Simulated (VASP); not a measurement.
# GdTl (Pm-3m) in VASP: further runs

GdTl is run at these levels: PBEsol; tasks: single point.

Program: VASP 6.6.1. These are calculated values, not measurements. Logs are shortened: lines on timing, memory, paths and dates and some standing lists are left out, and cuts for length are marked.

## Step 1: The cell of the first run

Symmetry: Pm-3m, No. 221, cubic system. The conventional cell has a = 3.788 Å, b = 3.788 Å, c = 3.788 Å, α = 90.00°, β = 90.00°, γ = 90.00°. Gd (site symmetry m-3m) has 8 Tl at 3.28 Å and 6 Gd at 3.79 Å within 4.3 Å. Tl (site symmetry m-3m) has 8 Gd at 3.28 Å and 6 Tl at 3.79 Å within 4.3 Å.

## Step 2: Single point, PBEsol, collinear spin, ferromagnetic start

Contents of INCAR:

```
PREC     = Accurate       # precision mode
ENCUT    = 520            # plane-wave cutoff, eV
EDIFF    = 1E-7           # SCF threshold, eV
ISMEAR   = -1             # smearing method
SIGMA    = 0.15           # smearing width, eV
LREAL    = False          # projectors in reciprocal space
LASPH    = True           # aspherical terms in the spheres
NELM     = 150            # most SCF steps
ALGO     = Normal         # electronic algorithm
ISIF     = 2              # what is computed and relaxed
LWAVE    = False          # write WAVECAR
LCHARG   = True           # write CHGCAR
ISPIN    = 2              # spin polarisation
MAGMOM   = 7 0            # initial moments
LORBIT   = 11             # projections on sites
LMAXMIX  = 6              # l up to which the mixer works
GGA      = PS             # functional
LELF     = True           # ELF
LVHAR    = True         
NBANDS   = 26             # bands
```

Contents of KPOINTS:

```
Automatic mesh
0
Gamma
  8 8 8
```

Contents of POSCAR:

```
GdTl
1.0
    3.7879696838      0.0000000000      0.0000000000
    0.0000000000      3.7879696838      0.0000000000
    0.0000000000      0.0000000000      3.7879696838
Gd Tl
1 1
Direct
    0.0000000000      0.0000000000      0.0000000000
    0.5000000000      0.5000000000      0.5000000000
```

Potentials or basis: VASP PAW PBE potentials, release 64 (Gd, Tl_d).

The run is started by

```bash
cat potpaw_PBE.64/Gd/POTCAR potpaw_PBE.64/Tl_d/POTCAR > POTCAR
mpirun -np 1 vasp_std > vasp.out
```

OUTCAR:

```text
PREC = Accurate
   ENCUT = 520
   EDIFF = 1E-7
   ISMEAR = -1
   LREAL = False
   LASPH = True
   NELM = 150
   ISIF = 2
   ISPIN = 2
   LORBIT = 11
   GGA = PS

 ion  position               nearest neighbor table
   1  0.000  0.000  0.000-   2 3.28   2 3.28   2 3.28   2 3.28   2 3.28   2 3.28   2 3.28   2 3.28

   2  0.500  0.500  0.500-   1 3.28   1 3.28   1 3.28   1 3.28   1 3.28   1 3.28   1 3.28   1 3.28

  LATTYP: Found a simple cubic cell.
 ALAT       =     3.7879696838

  Lattice vectors:

 A1 = (   3.7879696838,   0.0000000000,   0.0000000000)
 A2 = (   0.0000000000,   3.7879696838,   0.0000000000)
 A3 = (   0.0000000000,   0.0000000000,   3.7879696838)

Analysis of symmetry for initial positions (statically):
=====================================================================
 Subroutine PRICEL returns:
 Original cell was already a primitive cell.

 Routine SETGRP: Setting up the symmetry group for a
 simple cubic supercell.

 Subroutine GETGRP returns: Found 48 space group operations
[... 9 lines left out ...]

 Routine SETGRP: Setting up the symmetry group for a
 simple cubic supercell.

 Subroutine GETGRP returns: Found 48 space group operations
 (whereof 48 operations were pure point group operations)
 out of a pool of 48 trial point group operations.

The dynamic configuration has the point symmetry O_h .

Analysis of structural, dynamic, and magnetic symmetry:
=====================================================================
 Subroutine PRICEL returns:
 Original cell was already a primitive cell.

 Routine SETGRP: Setting up the symmetry group for a
 simple cubic supercell.

 Subroutine GETGRP returns: Found 48 space group operations
 (whereof 48 operations were pure point group operations)
 out of a pool of 48 trial point group operations.

The overall configuration has the point symmetry O_h .

 Subroutine INISYM returns: Found 48 space group operations
[... 5 lines left out ...]
                                     Primitive cell

  volume of cell :      54.3525

  direct lattice vectors                    reciprocal lattice vectors
     3.787969684  0.000000000  0.000000000     0.263993665  0.000000000  0.000000000
     0.000000000  3.787969684  0.000000000     0.000000000  0.263993665  0.000000000
     0.000000000  0.000000000  3.787969684     0.000000000  0.000000000  0.263993665

  length of vectors
     3.787969684  3.787969684  3.787969684     0.263993665  0.263993665  0.263993665

  position of ions in fractional coordinates (direct lattice)
     0.000000000  0.000000000  0.000000000
     0.500000000  0.500000000  0.500000000

  ion indices of the primitive-cell ions
   primitive index   ion index
                 1           1
                 2           2

----------------------------------------------------------------------------------------

 KPOINTS: Automatic mesh

Automatic generation of k-mesh.
 Grid dimensions read from file:
 generate k-points for:    8    8    8

 Generating k-lattice:

  Cartesian coordinates                     Fractional coordinates (reciprocal lattice)
     0.032999208  0.000000000  0.000000000     0.125000000  0.000000000  0.000000000
     0.000000000  0.032999208  0.000000000     0.000000000  0.125000000  0.000000000
     0.000000000  0.000000000  0.032999208     0.000000000  0.000000000  0.125000000

  Length of vectors
     0.032999208  0.032999208  0.032999208

  Shift w.r.t. Gamma in fractional coordinates (k-lattice)
     0.000000000  0.000000000  0.000000000

 Subroutine IBZKPT returns following result:
 ===========================================

 Found     35 irreducible k-points:

 Following reciprocal coordinates:
            Coordinates               Weight
  0.000000  0.000000  0.000000      1.000000
  0.125000  0.000000  0.000000      6.000000
  0.250000  0.000000  0.000000      6.000000
  0.375000  0.000000  0.000000      6.000000
  0.500000  0.000000  0.000000      3.000000
  0.125000  0.125000  0.000000     12.000000
[... 16 lines left out ...]
  0.375000  0.375000  0.125000     24.000000
  0.500000  0.375000  0.125000     24.000000
 [... further k-points ...]
   k-points           NKPTS =     35   k-points in BZ     NKDIM =     35   number of bands    NBANDS=     26
   number of dos      NEDOS =    301   number of ions     NIONS =      2
   total plane-waves  NPLWV =  21952
   dimension x,y,z NGX =    28 NGY =   28 NGZ =   28
   dimension x,y,z NGXF=    56 NGYF=   56 NGZF=   56
   ions per type =               1   1
   NGX,Y,Z   is equivalent  to a cutoff of  12.29, 12.29, 12.29 a.u.
   NGXF,Y,Z  is equivalent  to a cutoff of  24.58, 24.58, 24.58 a.u.
 SYSTEM =  unknown system
   PREC   = accura    normal or accurate (medium, high low for compatibility)
   ISTART =      0    job   : 0-new  1-cont  2-samecut
   ICHARG =      2    charge: 1-file 2-atom 10-const
   ISPIN  =      2    spin polarized calculation?
   LNONCOLLINEAR =      F non collinear calculations
   LSORBIT =      F    spin-orbit coupling
   LASPH  =      T    aspherical Exc in radial PAW
   ENCUT  =  520.0 eV  38.22 Ry    6.18 a.u.   7.04  7.04  7.04*2*pi/ulx,y,z
   NELM   =    150;   NELMIN=  2; NELMDL= -5     # of ELM steps
   EDIFF  = 0.1E-06   stopping-criterion for ELM
   LREAL  =      F    real-space projection
   EDIFFG = 0.1E-05   stopping-criterion for IOM
   NSW    =      0    number of steps for IOM
   IBRION =     -1    ionic relax: 0-MD 1-quasi-New 2-CG
   NFREE  =      0    steps in history (QN), initial steepest desc. (CG)
   ISIF   =      2    stress and relaxation
   ISYM   =      2    0-nonsym 1-usesym 2-fastsym
   POTIM  = 0.5000    time-step for ionic-motion
   TEBEG  =    0.0;   TEEND  =   0.0 temperature during run
   PSTRESS=    0.0 pullay stress
   NELECT =      31.0000    total number of electrons
   NUPDOWN=      -1.0000    fix difference up-down
   EMIN   =  10.00;   EMAX   =-10.00  energy-range for DOS
   EFERMI =   0.00;   METHOD = LEGACY
   ISMEAR =    -1;   SIGMA  =   0.15  broadening in eV -4-tet -1-fermi 0-gaus
   EFERMI_NEDOS =   21; number of points for ismear=-14 and -15
   IALGO  =     38    algorithm
   IMIX   =      4    mixing-type and parameters
     AMIX     =   0.40;   BMIX     =  1.00
     AMIX_MAG =   1.60;   BMIX_MAG =  1.00
  volume/ion in A,a.u.               =      27.18       183.39
  Fermi-wavevector in a.u.,A,eV,Ry     =   1.357653  2.565593 25.078567  1.843223
  Thomas-Fermi vector in A             =   2.484553
   LORBIT       =     11    0 simple, 1 ext, 2 COOP (PROOUT), +10 PAW based schemes
   GGA     = PS    functional components
   LHFCALC =     F    Hartree Fock is set to
   AEXX    =    0.0000 exact exchange contribution
   IVDW    =     0    specifies the selected vdW correction
   LEPSILON=     F    determine dielectric tensor
   LRPA    =     F    only Hartree local field effects (RPA)
 spin polarized calculation
  energy-cutoff  :      520.00
  volume of cell :       54.35
 maximum number of plane-waves:      1492
   NGX = 15   NGY = 15   NGZ = 15

 number of electron      30.9999986 magnetization       7.2037904

 Free energy of the ion-electron system (eV)
  ---------------------------------------------------
  ext. energy  EPLUGINS =         0.00000000
  ---------------------------------------------------
  free energy    TOTEN  =       -15.66218226 eV

  energy without entropy =      -15.48687714  energy(sigma->0) =      -15.57452970

 E-fermi :   5.6373     XC(G=0): -10.8401

 val. band max:        5.6076671092   @ k =   0.5000   0.5000   0.2500
 cond. band min:       5.6570081431   @ k =   0.1250   0.0000   0.0000
 fundamental gap:      0.0493410339
 Fermi energy:         5.6373030225

 spin component 1

 k-point     1 :       0.0000    0.0000    0.0000
  band No.  band energies     occupation
      1     -39.5675      1.00000
      2     -16.9288      1.00000
      3     -16.9288      1.00000
      4     -16.9288      1.00000
      5      -6.0242      1.00000
      6      -6.0242      1.00000
[... 18 lines left out ...]
     25       9.2083      0.00000
     26      10.7941      0.00000

 k-point     2 :       0.1250    0.0000    0.0000
  band No.  band energies     occupation
      1     -39.5658      1.00000
      2     -16.9704      1.00000
      3     -16.9262      1.00000
      4     -16.9262      1.00000
      5      -6.0182      1.00000
      6      -5.9841      1.00000
[... 18 lines left out ...]
     25      10.4045      0.00000
[... 608 lines left out ...]
     25      11.6845      0.00000
     26      13.0926      0.00000

 k-point    24 :       0.5000    0.3750    0.1250
  band No.  band energies     occupation
      1     -39.5444      1.00000
      2     -17.1575      1.00000
      3     -17.1159      1.00000
      4     -16.9237      1.00000
      5      -5.9979      1.00000
      6      -5.8950      1.00000
[... 18 lines left out ...]
     25      11.6312      0.00000
     26      12.9097      0.00000

 [... further k-points ...]

 spin component 2

 k-point     1 :       0.0000    0.0000    0.0000
  band No.  band energies     occupation
      1     -36.4534      1.00000
      2     -14.6483      1.00000
      3     -14.6483      1.00000
      4     -14.6483      1.00000
      5      -6.0249      1.00000
      6      -6.0249      1.00000
[... 18 lines left out ...]
     25      10.2622      0.00000
     26      11.4953      0.00000

 k-point     2 :       0.1250    0.0000    0.0000
  band No.  band energies     occupation
      1     -36.4511      1.00000
      2     -14.7025      1.00000
      3     -14.6452      1.00000
      4     -14.6452      1.00000
      5      -6.0194      1.00000
      6      -5.9843      1.00000
[... 18 lines left out ...]
     25      11.1906      0.00000
[... 608 lines left out ...]
     25      12.5116      0.00000
     26      13.7932      0.00000

 k-point    24 :       0.5000    0.3750    0.1250
  band No.  band energies     occupation
      1     -36.4237      1.00000
      2     -14.9338      1.00000
      3     -14.8809      1.00000
      4     -14.6397      1.00000
      5      -5.9873      1.00000
      6      -5.8887      1.00000
[... 18 lines left out ...]
     25      12.6363      0.00000
     26      13.5475      0.00000

 [... further k-points ...]

------------------------ aborting loop because EDIFF is reached ----------------------------------------

  FORCE on cell =-STRESS in cart. coord.  units (eV):
  Direction    XX          YY          ZZ          XY          YZ          ZX
  --------------------------------------------------------------------------------------
  -------------------------------------------------------------------------------------
  Total       -0.0858397     -0.0858397     -0.0858397     -0.0000000     -0.0000000     -0.0000000
  in kB       -2.5303410     -2.5303410     -2.5303410     -0.0000000     -0.0000000     -0.0000000
  external PRESSURE =      -2.5303410 kB  Pullay stress =       0.0000000 kB

 VOLUME and BASIS-vectors are now :
 -----------------------------------------------------------------------------
  energy-cutoff  :      520.00
  volume of cell :       54.35
      direct lattice vectors                 reciprocal lattice vectors
     3.787969684  0.000000000  0.000000000     0.263993665  0.000000000  0.000000000
     0.000000000  3.787969684  0.000000000     0.000000000  0.263993665  0.000000000
     0.000000000  0.000000000  3.787969684     0.000000000  0.000000000  0.263993665

 POSITION                                       TOTAL-FORCE (eV/Angst)
 -----------------------------------------------------------------------------------
      0.00000      0.00000      0.00000         0.000000      0.000000      0.000000
      1.89398      1.89398      1.89398         0.000000      0.000000      0.000000
 -----------------------------------------------------------------------------------
    total drift:                               -0.000000      0.000000      0.000000

  FREE ENERGIE OF THE ION-ELECTRON SYSTEM (eV)
  ---------------------------------------------------
  free  energy   TOTEN  =       -15.6621822642 eV

  energy  without entropy=      -15.4868771403  energy(sigma->0) =      -15.57452970

 total charge

# of ion       s       p       d       f       tot
--------------------------------------------------
    1        2.036   5.576   0.517   7.079  15.207
    2        1.077   0.682   9.599   0.000  11.358
--------------------------------------------------
tot          3.113   6.258  10.115   7.079  26.565

 magnetization (x)

# of ion       s       p       d       f       tot
--------------------------------------------------
    1       -0.000  -0.066   0.164   6.704   6.802
    2       -0.014  -0.012   0.007   0.000  -0.018
--------------------------------------------------
tot         -0.014  -0.078   0.171   6.704   6.783
```

Wall time 3.9 min (1 thread of Intel Xeon 8259CL, shared host); peak memory 0.24 GiB.

What came out:

```yaml
Free_energy: -15.6622 eV
Pressure: -0.3 GPa
Net_moment: 7.20 μB per cell
Site_moments: Gd +6.80; Tl -0.02 μB
Valence_electrons_inside_the_program's_atomic_spheres: Gd 15.21; Tl 11.36
```

Caveat: the PAW data sets were made with another functional, which shifts forces and pressure a little; spin-orbit coupling is left out, which moves the levels of the heavy elements; without U or exact exchange the f levels are misplaced, which can shift volumes. The state reached can hang on the start; a lower one may exist.

(Continued in part 2 of 3.)
